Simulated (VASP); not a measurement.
# SrC2 (R-3m) in VASP: a series of runs

Aim: see how the results for SrC2 move with the level of theory and the settings. Levels: PBE0, PBE, HSE06. Tasks: band structure, G0W0 quasiparticle levels.

All numbers are computed with VASP 6.6.1; they aren't measurements. Logs are shortened: lines on timing, memory, paths and dates and some standing lists are left out, and cuts for length are marked.

### Step 1. The structure

Symmetry: R-3m, No. 166, trigonal system. Conventional cell: a = 5.035 Å, b = 5.035 Å, c = 6.920 Å, α = 90.00°, β = 90.00°, γ = 120.00°. Sr (site symmetry -3m) has 8 C at 2.83 to 2.95 Å as nearest neighbours. Around C (site symmetry 3m) lie 1 C at 1.27 Å.

The cell comes from a database or a generator and needn't be the stable form of this composition.

### Step 2. Band structure, PBE0

File POSCAR:

```
SrC2
1.0
    2.5173255999      1.4533786128      2.3066623887
   -2.5173255999      1.4533786128      2.3066623887
    0.0000000000     -2.9067572255      2.3066623887
Sr C
1 2
Direct
    0.0000000000      0.0000000000      0.0000000000
    0.4084420000      0.4084420000      0.4084420000
    0.5915580000      0.5915580000      0.5915580000
```

File INCAR.step1:

```
SYSTEM = SrC2
  PREC = Accurate
  ENCUT = 520
  EDIFF = 1E-5
  ISMEAR = 0
  SIGMA = 0.02
  LREAL = .FALSE.
  LASPH = .TRUE.
  NELM = 80
  ALGO = Normal
  ISIF = 2
  LWAVE = .TRUE.
  LCHARG = .FALSE.
  NBANDS = 16
  GGA = PE
```

File INCAR.step2:

```
SYSTEM = SrC2
  PREC = Accurate
  ENCUT = 520
  EDIFF = 1E-6
  ISMEAR = 0
  SIGMA = 0.02
  LREAL = .FALSE.
  LASPH = .TRUE.
  NELM = 80
  ALGO = Normal
  ISIF = 2
  LWAVE = .FALSE.
  LCHARG = .FALSE.
  GGA = PE
  LHFCALC = .TRUE.
  AEXX = 0.25
  PRECFOCK = Fast
  HFRCUT = -1
  NBANDS = 16
  ISTART = 1
```

File KPOINTS:

```
Automatic mesh
0
G
  6 6 6
  0 0 0
```

File KPOINTS_OPT:

```
path GLB1,BZGX,QFP1Z,LP
8
line-mode
reciprocal
 0.0000000000  0.0000000000  0.0000000000  G
 0.5000000000  0.0000000000  0.0000000000  L

 0.5000000000  0.0000000000  0.0000000000  L
 0.5000000000  0.4313326963 -0.4313326963  B1

 0.5686673037  0.5000000000  0.4313326963  B
 0.5000000000  0.5000000000  0.5000000000  Z

 0.5000000000  0.5000000000  0.5000000000  Z
 0.0000000000  0.0000000000  0.0000000000  G

 0.0000000000  0.0000000000  0.0000000000  G
 0.4656663482  0.0000000000 -0.4656663482  X

 0.5343336518  0.4656663482  0.0000000000  Q
 0.5000000000  0.5000000000  0.0000000000  F

 0.5000000000  0.5000000000  0.0000000000  F
 0.5343336518  0.5343336518  0.4313326963  P1

 0.5343336518  0.5343336518  0.4313326963  P1
 0.5000000000  0.5000000000  0.5000000000  Z

 0.5000000000  0.0000000000  0.0000000000  L
 0.5686673037  0.4656663482  0.4656663482  P
```

Potentials or basis: VASP PAW PBE potentials, release 64 (Sr_sv, C).

On the command line:

```console
> cat potpaw_PBE.64/Sr_sv/POTCAR potpaw_PBE.64/C/POTCAR > POTCAR
> cp INCAR.step1 INCAR
> mpirun -np 1 vasp_std > vasp.out
> cp INCAR.step2 INCAR
> mpirun -np 1 vasp_std > vasp.out
```

OUTCAR:

```text
SYSTEM = SrC2
   PREC = Accurate
   ENCUT = 520
   EDIFF = 1E-6
   ISMEAR = 0
   LREAL = .FALSE.
   LASPH = .TRUE.
   NELM = 80
   ISIF = 2
   GGA = PE
   LHFCALC = .TRUE.
   AEXX = 0.25
   PRECFOCK = Fast
   ISTART = 1

 ion  position               nearest neighbor table
   1  0.000  0.000  0.000-   2 2.83   3 2.83   3 2.95   3 2.95   2 2.95   2 2.95   3 2.95   2 2.95
                             3 3.41   2 3.41   3 3.41   2 3.41   3 3.41   2 3.41
   2  0.408  0.408  0.408-   3 1.27   1 2.83   1 2.95   1 2.95   1 2.95   1 3.41   1 3.41   1 3.41

   3  0.592  0.592  0.592-   2 1.27   1 2.83   1 2.95   1 2.95   1 2.95   1 3.41   1 3.41   1 3.41

  LATTYP: Found a trigonal (rhomboedric) cell.
 ALAT       =     3.7107854887
 COS(alpha) =     0.0795990013

  Lattice vectors:

 A1 = (   2.5173255999,   1.4533786128,   2.3066623887)
 A2 = (  -2.5173255999,   1.4533786128,   2.3066623887)
 A3 = (   0.0000000000,  -2.9067572255,   2.3066623887)

Analysis of symmetry for initial positions (statically):
=====================================================================
 Subroutine PRICEL returns:
 Original cell was already a primitive cell.

 Routine SETGRP: Setting up the symmetry group for a
 trigonal (rhombohedral) supercell.

 Subroutine GETGRP returns: Found 12 space group operations
 (whereof 12 operations were pure point group operations)
 out of a pool of 12 trial point group operations.

The static configuration has the point symmetry D_3d.

Analysis of symmetry for dynamics (positions and initial velocities):
=====================================================================
 Subroutine PRICEL returns:
 Original cell was already a primitive cell.

 Routine SETGRP: Setting up the symmetry group for a
 trigonal (rhombohedral) supercell.

 Subroutine GETGRP returns: Found 12 space group operations
 (whereof 12 operations were pure point group operations)
 out of a pool of 12 trial point group operations.

The dynamic configuration has the point symmetry D_3d.

 Subroutine INISYM returns: Found 12 space group operations
 (whereof 12 operations are pure point group operations),
 and found     1 'primitive' translations

----------------------------------------------------------------------------------------

                                     Primitive cell

  volume of cell :      50.6353

  direct lattice vectors                    reciprocal lattice vectors
     2.517325600  1.453378613  2.306662389     0.198623492  0.114675326  0.144508939
    -2.517325600  1.453378613  2.306662389    -0.198623492  0.114675326  0.144508939
     0.000000000 -2.906757225  2.306662389     0.000000000 -0.229350653  0.144508939

  length of vectors
     3.710785489  3.710785489  3.710785489     0.271080348  0.271080348  0.271080348

  position of ions in fractional coordinates (direct lattice)
     0.000000000  0.000000000  0.000000000
     0.408442000  0.408442000  0.408442000
     0.591558000  0.591558000  0.591558000

  ion indices of the primitive-cell ions
   primitive index   ion index
                 1           1
                 2           2
                 3           3

----------------------------------------------------------------------------------------

 KPOINTS: Automatic mesh

Automatic generation of k-mesh.
 Grid dimensions read from file:
 generate k-points for:    6    6    6

 Generating k-lattice:

  Cartesian coordinates                     Fractional coordinates (reciprocal lattice)
     0.033103915  0.019112554  0.024084823     0.166666667  0.000000000  0.000000000
    -0.033103915  0.019112554  0.024084823     0.000000000  0.166666667  0.000000000
     0.000000000 -0.038225109  0.024084823    -0.000000000 -0.000000000  0.166666667

  Length of vectors
     0.045180058  0.045180058  0.045180058

  Shift w.r.t. Gamma in fractional coordinates (k-lattice)
     0.000000000  0.000000000  0.000000000

 Subroutine IBZKPT returns following result:
 ===========================================

 Found     32 irreducible k-points:

 Following reciprocal coordinates:
            Coordinates               Weight
  0.000000  0.000000  0.000000      1.000000
  0.166667 -0.000000 -0.000000      6.000000
  0.333333 -0.000000  0.000000      6.000000
  0.500000  0.000000 -0.000000      3.000000
  0.166667  0.166667  0.000000      6.000000
  0.333333  0.166667 -0.000000     12.000000
[... 16 lines left out ...]
  0.500000  0.500000  0.166667      6.000000
 -0.333333  0.500000  0.166667     12.000000
 [... further k-points ...]
   k-points           NKPTS =     32   k-points in BZ     NKDIM =    216   number of bands    NBANDS=     16
   number of dos      NEDOS =    301   number of ions     NIONS =      3
   total plane-waves  NPLWV =  21952
   dimension x,y,z NGX =    28 NGY =   28 NGZ =   28
   dimension x,y,z NGXF=    56 NGYF=   56 NGZF=   56
   ions per type =               1   2
   NGX,Y,Z   is equivalent  to a cutoff of  12.54, 12.54, 12.54 a.u.
   NGXF,Y,Z  is equivalent  to a cutoff of  25.09, 25.09, 25.09 a.u.
 SYSTEM =  SrC2
   PREC   = accura    normal or accurate (medium, high low for compatibility)
   ISTART =      1    job   : 0-new  1-cont  2-samecut
   ICHARG =      0    charge: 1-file 2-atom 10-const
   ISPIN  =      1    spin polarized calculation?
   LNONCOLLINEAR =      F non collinear calculations
   LSORBIT =      F    spin-orbit coupling
   LASPH  =      T    aspherical Exc in radial PAW
   ENCUT  =  520.0 eV  38.22 Ry    6.18 a.u.   6.90  6.90  6.90*2*pi/ulx,y,z
   NELM   =     80;   NELMIN=  2; NELMDL=  0     # of ELM steps
   EDIFF  = 0.1E-05   stopping-criterion for ELM
   LREAL  =      F    real-space projection
   EDIFFG = 0.1E-04   stopping-criterion for IOM
   NSW    =      0    number of steps for IOM
   IBRION =     -1    ionic relax: 0-MD 1-quasi-New 2-CG
   NFREE  =      0    steps in history (QN), initial steepest desc. (CG)
   ISIF   =      2    stress and relaxation
   ISYM   =      3    0-nonsym 1-usesym 2-fastsym
   POTIM  = 0.5000    time-step for ionic-motion
   TEBEG  =    0.0;   TEEND  =   0.0 temperature during run
   PSTRESS=    0.0 pullay stress
   NELECT =      18.0000    total number of electrons
   NUPDOWN=      -1.0000    fix difference up-down
   EMIN   =  10.00;   EMAX   =-10.00  energy-range for DOS
   EFERMI =   0.00;   METHOD = LEGACY
   ISMEAR =     0;   SIGMA  =   0.02  broadening in eV -4-tet -1-fermi 0-gaus
   EFERMI_NEDOS =   21; number of points for ismear=-14 and -15
   IALGO  =     38    algorithm
   IMIX   =      1    mixing-type and parameters
     AMIX     =   0.40;   BMIX     =  1.00
     AMIX_MAG =   1.60;   BMIX_MAG =  1.00
  volume/ion in A,a.u.               =      16.88       113.90
  Fermi-wavevector in a.u.,A,eV,Ry     =   1.159706  2.191526 18.298716  1.344918
  Thomas-Fermi vector in A             =   2.296296
   LORBIT       =      0    0 simple, 1 ext, 2 COOP (PROOUT), +10 PAW based schemes
   GGA     = PE    functional components
   LHFCALC =     T    Hartree Fock is set to
   PRECFOCK=fast      Normal, Fast or Accurate (Low or Medium for compatibility)
   ENCUT4O =  -1.0   cutoff for four orbital integrals eV
   NKREDX  =     1    reduce k-point grid by
   NKREDY  =     1    reduce k-point grid by
   NKREDZ  =     1    reduce k-point grid by
   AEXX    =    0.2500 exact exchange contribution
   HFSCREEN=    0.0000 screening length (either q_TF or 0.3 A-1)
   HFSCREENC=   0.0000 screening length for correlation (either q_TF or 0.3 A-1)
   ENCUTFOCK=  -1.0 apply spherical cutoff to Coloumb kernel
   IVDW    =     0    specifies the selected vdW correction
   LEPSILON=     F    determine dielectric tensor
   LRPA    =     F    only Hartree local field effects (RPA)
 non-spin polarized calculation
 Gauss-broadening in eV      SIGMA  =   0.02
  energy-cutoff  :      520.00
  volume of cell :       50.64
 maximum number of plane-waves:      1388
  NGX = 16; NGY = 16; NGZ = 16

 number of electron      18.0000000 magnetization

 Free energy of the ion-electron system (eV)
  ---------------------------------------------------
  ext. energy  EPLUGINS =         0.00000000
  ---------------------------------------------------
  free energy    TOTEN  =       -23.43731086 eV

  energy without entropy =      -23.43731086  energy(sigma->0) =      -23.43731086

 E-fermi :   0.8600     XC(G=0):  -7.5905

 val. band max:        0.7075640887   @ k =  -0.3333   0.5000   0.3333
 cond. band min:       4.4157505166   @ k =   0.0000   0.0000   0.0000
 fundamental gap:      3.7081864279
 Fermi energy:         0.8599893502

 k-point     1 :       0.0000    0.0000    0.0000
  band No.  band energies     occupation
      1     -35.4894      2.00000
      2     -16.0757      2.00000
      3     -16.0757      2.00000
      4     -15.9858      2.00000
      5     -13.3842      2.00000
      6      -1.9981      2.00000
[... 8 lines left out ...]
     15      11.6639      0.00000
     16      12.7803      0.00000

 k-point     2 :       0.1667   -0.0000   -0.0000
  band No.  band energies     occupation
      1     -35.4810      2.00000
      2     -16.2355      2.00000
      3     -16.0633      2.00000
      4     -15.9932      2.00000
      5     -13.2143      2.00000
      6      -2.8576      2.00000
[... 8 lines left out ...]
     15      11.3274      0.00000
     16      12.0008      0.00000

 k-point     3 :       0.3333   -0.0000    0.0000
  band No.  band energies     occupation
      1     -35.4641      2.00000
      2     -16.5484      2.00000
      3     -16.0381      2.00000
      4     -15.9704      2.00000
      5     -12.9022      2.00000
      6      -3.7997      2.00000
[... 8 lines left out ...]
     15      10.9818      0.00000
     16      11.3648      0.00000
[... 362 lines left out ...]
 k-point    23 :       0.5000    0.5000    0.1667
  band No.  band energies     occupation
      1     -35.4167      2.00000
      2     -16.4385      2.00000
      3     -16.4055      2.00000
      4     -16.0501      2.00000
      5     -12.8606      2.00000
      6      -3.8963      2.00000
[... 8 lines left out ...]
     15      12.5289      0.00000
     16      12.6194      0.00000

 k-point    24 :      -0.3333    0.5000    0.1667
  band No.  band energies     occupation
      1     -35.4243      2.00000
      2     -16.4690      2.00000
      3     -16.3264      2.00000
      4     -16.0671      2.00000
      5     -12.8538      2.00000
      6      -3.8788      2.00000
[... 8 lines left out ...]
     15      11.5277      0.00000
     16      12.2854      0.00000

 [... further k-points ...]

------------------------ aborting loop because EDIFF is reached ----------------------------------------

  FORCE on cell =-STRESS in cart. coord.  units (eV):
  Direction    XX          YY          ZZ          XY          YZ          ZX
  --------------------------------------------------------------------------------------
  -------------------------------------------------------------------------------------
  Total       -0.1865980     -0.1865980     -1.4132801      0.0000000     -0.0000000     -0.0000000
  in kB       -5.9042423     -5.9042423    -44.7183103      0.0000000     -0.0000000     -0.0000000
  external PRESSURE =     -18.8422650 kB  Pullay stress =       0.0000000 kB

 VOLUME and BASIS-vectors are now :
 -----------------------------------------------------------------------------
  energy-cutoff  :      520.00
  volume of cell :       50.64
      direct lattice vectors                 reciprocal lattice vectors
     2.517325600  1.453378613  2.306662389     0.198623492  0.114675326  0.144508939
    -2.517325600  1.453378613  2.306662389    -0.198623492  0.114675326  0.144508939
     0.000000000 -2.906757225  2.306662389     0.000000000 -0.229350653  0.144508939

 POSITION                                       TOTAL-FORCE (eV/Angst)
 -----------------------------------------------------------------------------------
      0.00000      0.00000      0.00000        -0.000000      0.000000      0.000000
      0.00000      0.00000      2.82641         0.000000      0.000000      0.992540
      0.00000      0.00000      4.09357         0.000000     -0.000000     -0.992540
 -----------------------------------------------------------------------------------
    total drift:                                0.000000      0.000000     -0.000000

  FREE ENERGIE OF THE ION-ELECTRON SYSTEM (eV)
  ---------------------------------------------------
  free  energy   TOTEN  =       -23.4373108595 eV

  energy  without entropy=      -23.4373108595  energy(sigma->0) =      -23.43731086
```

Wall time 44 min (1 thread of Intel Xeon Platinum 8488C (Sapphire Rapids), shared host); peak memory 0.29 GiB.

Results:

| Quantity | Value |
| --- | --- |
| Free energy | -23.4373 eV |
| Pressure | -1.9 GPa |
| Largest force | 0.993 eV/Å |
| Band gap on the k mesh | 3.71 eV, indirect (least direct gap 4.26 eV) |
| Band gap along the path | 3.68 eV, indirect (least direct gap 4.26 eV) |

Forces in eV/Å, atoms in the order of the input:
```
Sr   0.000  0.000  0.000
C    0.000  0.000  0.993
C    0.000  0.000 -0.993
```

Stress tensor (GPa, compression positive):
```
-0.59  0.00  0.00
 0.00 -0.59  0.00
 0.00  0.00 -4.47
```

Levels at the corners of the path, in eV from the valence-band top:
| point | band 5 | band 6 | band 7 | band 8 | band 9 | band 10 | band 11 | band 12 | band 13 | band 14 |
| --- | --- | --- | --- | --- | --- | --- | --- | --- | --- | --- |
| Γ | -14.12 | -2.73 | -2.71 | -0.57 | -0.57 | 3.68 | 3.68 | 8.54 | 8.54 | 9.25 |
| L | -13.49 | -4.93 | -1.77 | -1.20 | -0.81 | 5.89 | 6.11 | 8.25 | 8.73 | 9.96 |
| L | -13.49 | -4.93 | -1.77 | -1.20 | -0.81 | 5.89 | 6.11 | 8.25 | 8.73 | 9.96 |
| B1 | -13.41 | -5.35 | -2.98 | -2.93 | -0.14 | 7.43 | 7.77 | 9.50 | 10.22 | 10.78 |
| B | -13.41 | -5.35 | -2.98 | -2.93 | -0.14 | 7.43 | 7.77 | 9.50 | 10.22 | 10.78 |
| Z | -13.39 | -5.43 | -3.04 | -3.04 | -0.17 | 7.88 | 7.88 | 10.22 | 10.22 | 10.81 |
| Z | -13.39 | -5.43 | -3.04 | -3.04 | -0.17 | 7.88 | 7.88 | 10.22 | 10.22 | 10.81 |
| Γ | -14.12 | -2.73 | -2.71 | -0.57 | -0.57 | 3.68 | 3.68 | 8.54 | 8.54 | 9.25 |
| Γ | -14.12 | -2.73 | -2.71 | -0.57 | -0.57 | 3.68 | 3.68 | 8.54 | 8.54 | 9.25 |
| X | -13.65 | -4.33 | -2.49 | -1.63 | -0.58 | 4.31 | 6.98 | 7.69 | 8.74 | 11.36 |
| Q | -13.65 | -4.33 | -2.49 | -1.63 | -0.58 | 4.31 | 6.98 | 7.69 | 8.74 | 11.36 |
| F | -13.66 | -4.34 | -2.44 | -1.66 | -0.57 | 4.26 | 6.92 | 7.67 | 8.74 | 11.72 |
| F | -13.66 | -4.34 | -2.44 | -1.66 | -0.57 | 4.26 | 6.92 | 7.67 | 8.74 | 11.72 |
| P1 | -13.41 | -5.37 | -2.99 | -2.96 | -0.15 | 7.53 | 7.79 | 9.63 | 10.24 | 10.75 |
| P1 | -13.41 | -5.37 | -2.99 | -2.96 | -0.15 | 7.53 | 7.79 | 9.63 | 10.24 | 10.75 |
| Z | -13.39 | -5.43 | -3.04 | -3.04 | -0.17 | 7.88 | 7.88 | 10.22 | 10.22 | 10.81 |
| L | -13.49 | -4.93 | -1.77 | -1.20 | -0.81 | 5.89 | 6.11 | 8.25 | 8.73 | 9.96 |
| P | -13.41 | -5.37 | -2.99 | -2.96 | -0.15 | 7.53 | 7.79 | 9.63 | 10.24 | 10.75 |

Caveat: the PAW data sets were made with another functional, which shifts forces and pressure a little.

(Continued in part 2 of 2.)
